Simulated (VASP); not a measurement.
# CuI (Cmcm) in VASP: single point with LDA

Aim: the single point of CuI with LDA.

All numbers are computed with VASP 6.6.1; they aren't measurements. Logs are shortened: lines on timing, memory, paths and dates and some standing lists are left out, and cuts for length are marked.

### 1 The cell of the first run

It takes space group Cmcm (No. 63, orthorhombic). The conventional cell has a = 6.659 Å, b = 6.937 Å, c = 4.257 Å, α = 90.00°, β = 90.00°, γ = 90.00°. Cu (site symmetry m2m) has 2 Cu at 2.43 Å and 3 I at 2.54 to 2.56 Å within 3.2 Å. I (site symmetry m2m) has 3 Cu at 2.54 to 2.56 Å within 3.3 Å.

### 2 Single point, LDA

The input, INCAR:

```
SYSTEM = CuI
PREC = Accurate ; ENCUT = 520
EDIFF = 1E-6 ; ISMEAR = -1
SIGMA = 0.05 ; LREAL = .False.
LASPH = .True. ; NELM = 60
ALGO = Normal ; ISIF = 2
LWAVE = .False. ; LCHARG = .False.
GGA = CA ; NBANDS = 26
```

The input, KPOINTS:

```
regular mesh
0
Gamma
  8 8 8
  0 0 0
```

The input, POSCAR:

```
CuI
1.0
    3.3293817380     -3.4685827800      0.0000000000
    3.3293817380      3.4685827800      0.0000000000
    0.0000000000      0.0000000000      4.2567156881
Cu I
2 2
Direct
    0.4148179830      0.5851820170      0.7500000000
    0.5851820170      0.4148179830      0.2500000000
    0.7840777716      0.2159222284      0.7500000000
    0.2159222284      0.7840777716      0.2500000000
```

Potentials or basis: VASP PAW LDA potentials, release 64 (Cu, I).

The run is started by

```bash
cat potpaw_LDA.64/Cu/POTCAR potpaw_LDA.64/I/POTCAR > POTCAR
mpirun -np 1 vasp_std > vasp.out
```

OUTCAR:

```text
SYSTEM = CuI
   PREC = Accurate
   ENCUT = 520
   EDIFF = 1E-6
   ISMEAR = -1
   LREAL = .False.
   LASPH = .True.
   NELM = 60
   ISIF = 2
   GGA = CA

 ion  position               nearest neighbor table
   1  0.415  0.585  0.750-   2 2.43   2 2.43   4 2.54   4 2.54   3 2.56
   2  0.585  0.415  0.250-   1 2.43   1 2.43   3 2.54   3 2.54   4 2.56
   3  0.784  0.216  0.750-   2 2.54   2 2.54   1 2.56
   4  0.216  0.784  0.250-   1 2.54   1 2.54   2 2.56

  LATTYP: Found a base centered orthorhombic cell.
 ALAT       =     6.6587634760
 B/A-ratio  =     1.0418098773
 C/A-ratio  =     0.6392651884

  Lattice vectors:

 A1 = (   3.3293817380,  -3.4685827800,   0.0000000000)
 A2 = (   3.3293817380,   3.4685827800,   0.0000000000)
 A3 = (   0.0000000000,   0.0000000000,   4.2567156881)

Analysis of symmetry for initial positions (statically):
=====================================================================
 Subroutine PRICEL returns:
 Original cell was already a primitive cell.

 Routine SETGRP: Setting up the symmetry group for a
 base centered orthorhombic supercell.

 Subroutine GETGRP returns: Found  8 space group operations
 (whereof  4 operations were pure point group operations)
 out of a pool of  8 trial point group operations.

The static configuration has the point symmetry C_2h.
 The point group associated with its full space group is D_2h.

Analysis of symmetry for dynamics (positions and initial velocities):
=====================================================================
 Subroutine PRICEL returns:
 Original cell was already a primitive cell.

 Routine SETGRP: Setting up the symmetry group for a
 base centered orthorhombic supercell.

 Subroutine GETGRP returns: Found  8 space group operations
 (whereof  4 operations were pure point group operations)
 out of a pool of  8 trial point group operations.

The dynamic configuration has the point symmetry C_2h.
 The point group associated with its full space group is D_2h.

 Subroutine INISYM returns: Found  8 space group operations
 (whereof  4 operations are pure point group operations),
 and found     1 'primitive' translations

----------------------------------------------------------------------------------------

                                     Primitive cell

  volume of cell :      98.3151

  direct lattice vectors                    reciprocal lattice vectors
     3.329381738 -3.468582780  0.000000000     0.150178033 -0.144151093  0.000000000
     3.329381738  3.468582780  0.000000000     0.150178033  0.144151093  0.000000000
     0.000000000  0.000000000  4.256715688     0.000000000  0.000000000  0.234922901

  length of vectors
     4.807894473  4.807894473  4.256715688     0.208165749  0.208165749  0.234922901

  position of ions in fractional coordinates (direct lattice)
     0.414817983  0.585182017  0.750000000
     0.585182017  0.414817983  0.250000000
     0.784077772  0.215922228  0.750000000
     0.215922228  0.784077772  0.250000000

  ion indices of the primitive-cell ions
   primitive index   ion index
                 1           1
                 2           2
                 3           3
                 4           4

----------------------------------------------------------------------------------------

 KPOINTS: regular mesh

Automatic generation of k-mesh.
 Grid dimensions read from file:
 generate k-points for:    8    8    8

 Generating k-lattice:

  Cartesian coordinates                     Fractional coordinates (reciprocal lattice)
     0.018772254 -0.018018887  0.000000000     0.125000000  0.000000000  0.000000000
     0.018772254  0.018018887  0.000000000     0.000000000  0.125000000  0.000000000
     0.000000000  0.000000000  0.029365363     0.000000000  0.000000000  0.125000000

  Length of vectors
     0.026020719  0.026020719  0.029365363

  Shift w.r.t. Gamma in fractional coordinates (k-lattice)
     0.000000000  0.000000000  0.000000000

 Subroutine IBZKPT returns following result:
 ===========================================

 Found    105 irreducible k-points:

 Following reciprocal coordinates:
            Coordinates               Weight
  0.000000  0.000000  0.000000      1.000000
  0.125000  0.000000  0.000000      4.000000
  0.250000  0.000000  0.000000      4.000000
  0.375000  0.000000  0.000000      4.000000
  0.500000  0.000000  0.000000      2.000000
  0.125000  0.125000  0.000000      2.000000
[... 16 lines left out ...]
  0.125000  0.000000  0.125000      8.000000
  0.250000  0.000000  0.125000      8.000000
 [... further k-points ...]
   k-points           NKPTS =    105   k-points in BZ     NKDIM =    105   number of bands    NBANDS=     26
   number of dos      NEDOS =    301   number of ions     NIONS =      4
   total plane-waves  NPLWV =  41472
   dimension x,y,z NGX =    36 NGY =   36 NGZ =   32
   dimension x,y,z NGXF=    72 NGYF=   72 NGZF=   64
   ions per type =               2   2
   NGX,Y,Z   is equivalent  to a cutoff of  12.45, 12.45, 12.50 a.u.
   NGXF,Y,Z  is equivalent  to a cutoff of  24.90, 24.90, 25.00 a.u.
 SYSTEM =  CuI
   PREC   = accura    normal or accurate (medium, high low for compatibility)
   ISTART =      0    job   : 0-new  1-cont  2-samecut
   ICHARG =      2    charge: 1-file 2-atom 10-const
   ISPIN  =      1    spin polarized calculation?
   LNONCOLLINEAR =      F non collinear calculations
   LSORBIT =      F    spin-orbit coupling
   LASPH  =      T    aspherical Exc in radial PAW
   ENCUT  =  520.0 eV  38.22 Ry    6.18 a.u.   8.94  8.94  7.91*2*pi/ulx,y,z
   NELM   =     60;   NELMIN=  2; NELMDL= -5     # of ELM steps
   EDIFF  = 0.1E-05   stopping-criterion for ELM
   LREAL  =      F    real-space projection
   EDIFFG = 0.1E-04   stopping-criterion for IOM
   NSW    =      0    number of steps for IOM
   IBRION =     -1    ionic relax: 0-MD 1-quasi-New 2-CG
   NFREE  =      0    steps in history (QN), initial steepest desc. (CG)
   ISIF   =      2    stress and relaxation
   ISYM   =      2    0-nonsym 1-usesym 2-fastsym
   POTIM  = 0.5000    time-step for ionic-motion
   TEBEG  =    0.0;   TEEND  =   0.0 temperature during run
   PSTRESS=    0.0 pullay stress
   NELECT =      36.0000    total number of electrons
   NUPDOWN=      -1.0000    fix difference up-down
   EMIN   =  10.00;   EMAX   =-10.00  energy-range for DOS
   EFERMI =   0.00;   METHOD = LEGACY
   ISMEAR =    -1;   SIGMA  =   0.05  broadening in eV -4-tet -1-fermi 0-gaus
   EFERMI_NEDOS =   21; number of points for ismear=-14 and -15
   IALGO  =     38    algorithm
   IMIX   =      4    mixing-type and parameters
     AMIX     =   0.40;   BMIX     =  1.00
     AMIX_MAG =   1.60;   BMIX_MAG =  1.00
  volume/ion in A,a.u.               =      24.58       165.87
  Fermi-wavevector in a.u.,A,eV,Ry     =   1.171212  2.213270 18.663627  1.371738
  Thomas-Fermi vector in A             =   2.307659
   LORBIT       =      0    0 simple, 1 ext, 2 COOP (PROOUT), +10 PAW based schemes
   GGA     = CA    functional components
   LHFCALC =     F    Hartree Fock is set to
   AEXX    =    0.0000 exact exchange contribution
   IVDW    =     0    specifies the selected vdW correction
   LEPSILON=     F    determine dielectric tensor
   LRPA    =     F    only Hartree local field effects (RPA)
 non-spin polarized calculation
  energy-cutoff  :      520.00
  volume of cell :       98.32
 maximum number of plane-waves:      2670
   NGX = 17   NGY = 17   NGZ = 15

 number of electron      36.0000038 magnetization

 Free energy of the ion-electron system (eV)
  ---------------------------------------------------
  ext. energy  EPLUGINS =         0.00000000
  ---------------------------------------------------
  free energy    TOTEN  =       -13.64327403 eV

  energy without entropy =      -13.64327298  energy(sigma->0) =      -13.64327350

 E-fermi :   6.1342     XC(G=0):  -9.9532

 val. band max:        5.6876750002   @ k =   0.0000   0.0000   0.0000
 cond. band min:       6.5468082308   @ k =   0.0000   0.0000   0.0000
 fundamental gap:      0.8591332306
 Fermi energy:         6.1341844225

 k-point     1 :       0.0000    0.0000    0.0000
  band No.  band energies     occupation
      1      -8.8942      2.00000
      2      -7.5774      2.00000
      3      -0.2902      2.00000
      4       0.9997      2.00000
      5       1.1470      2.00000
      6       1.1644      2.00000
[... 18 lines left out ...]
     25      13.3451      0.00000
     26      14.0562      0.00000

 k-point     2 :       0.1250    0.0000    0.0000
  band No.  band energies     occupation
      1      -8.8462      2.00000
      2      -7.6268      2.00000
      3      -0.2741      2.00000
      4       1.0206      2.00000
      5       1.0844      2.00000
      6       1.0948      2.00000
[... 18 lines left out ...]
     25      13.3609      0.00000
     26      13.9519      0.00000

 k-point     3 :       0.2500    0.0000    0.0000
  band No.  band energies     occupation
      1      -8.7083      2.00000
      2      -7.7690      2.00000
      3      -0.2136      2.00000
      4       0.8574      2.00000
      5       0.9979      2.00000
      6       1.1335      2.00000
[... 18 lines left out ...]
     25      13.4817      0.00000
     26      14.1277      0.00000

 k-point     4 :       0.3750    0.0000    0.0000
  band No.  band energies     occupation
      1      -8.4997      2.00000
      2      -7.9831      2.00000
      3      -0.0752      2.00000
      4       0.5274      2.00000
      5       0.9408      2.00000
      6       1.3146      2.00000
[... 18 lines left out ...]
     25      13.3500      0.00000
     26      13.4992      0.00000
[... 496 lines left out ...]
      1      -8.8250      2.00000
      2      -7.5950      2.00000
      3      -0.1948      2.00000
      4       0.9554      2.00000
      5       1.0579      2.00000
      6       1.1830      2.00000
[... 18 lines left out ...]
     25      13.1051      0.00000
     26      13.2955      0.00000

 k-point    23 :       0.1250    0.0000    0.1250
  band No.  band energies     occupation
      1      -8.7788      2.00000
      2      -7.6391      2.00000
      3      -0.2106      2.00000
      4       0.8574      2.00000
      5       0.9947      2.00000
      6       1.1967      2.00000
[... 18 lines left out ...]
     25      13.3815      0.00000
     26      13.6241      0.00000

 k-point    24 :       0.2500    0.0000    0.1250
  band No.  band energies     occupation
      1      -8.6466      2.00000
      2      -7.7672      2.00000
      3      -0.2296      2.00000
      4       0.6123      2.00000
      5       1.0030      2.00000
      6       1.3096      2.00000
[... 18 lines left out ...]
     25      13.1858      0.00000
     26      13.3832      0.00000

 [... further k-points ...]

------------------------ aborting loop because EDIFF is reached ----------------------------------------

  FORCE on cell =-STRESS in cart. coord.  units (eV):
  Direction    XX          YY          ZZ          XY          YZ          ZX
  --------------------------------------------------------------------------------------
  -------------------------------------------------------------------------------------
  Total       -0.0595271      0.0290251      0.1013938      0.0000000     -0.0000000      0.0000000
  in kB       -0.9700735      0.4730035      1.6523489      0.0000000     -0.0000000      0.0000000
  external PRESSURE =       0.3850930 kB  Pullay stress =       0.0000000 kB

 VOLUME and BASIS-vectors are now :
 -----------------------------------------------------------------------------
  energy-cutoff  :      520.00
  volume of cell :       98.32
      direct lattice vectors                 reciprocal lattice vectors
     3.329381738 -3.468582780  0.000000000     0.150178033 -0.144151093  0.000000000
     3.329381738  3.468582780  0.000000000     0.150178033  0.144151093  0.000000000
     0.000000000  0.000000000  4.256715688     0.000000000  0.000000000  0.234922901

 POSITION                                       TOTAL-FORCE (eV/Angst)
 -----------------------------------------------------------------------------------
      3.32938      0.59092      3.19254         0.000000      0.021431      0.000000
      3.32938     -0.59092      1.06418         0.000000     -0.021431     -0.000000
      3.32938     -1.97069      3.19254         0.000000     -0.012951     -0.000000
      3.32938      1.97069      1.06418         0.000000      0.012951      0.000000
 -----------------------------------------------------------------------------------
    total drift:                                0.000000     -0.000000      0.000000

  FREE ENERGIE OF THE ION-ELECTRON SYSTEM (eV)
  ---------------------------------------------------
  free  energy   TOTEN  =       -13.6432740251 eV

  energy  without entropy=      -13.6432729834  energy(sigma->0) =      -13.64327350
```

Run time: 1.8 min. Hardware: 1 thread of Intel Xeon Platinum 8559C (Emerald Rapids), shared host; peak memory 0.33 GiB.

What came out:

| Item | Value |
| --- | --- |
| Free energy | -13.6433 eV |
| Pressure | 0.0 GPa |
| Largest force | 0.021 eV/Å |
| Band gap on the k mesh | 0.86 eV |

Forces on the atoms (eV/Å):
```
Cu   0.000  0.021  0.000
Cu   0.000 -0.021  0.000
I    0.000 -0.013  0.000
I    0.000  0.013  0.000
```

Caveat: spin-orbit coupling is left out, which moves the levels of the heavy elements. A k mesh can miss the band edges.
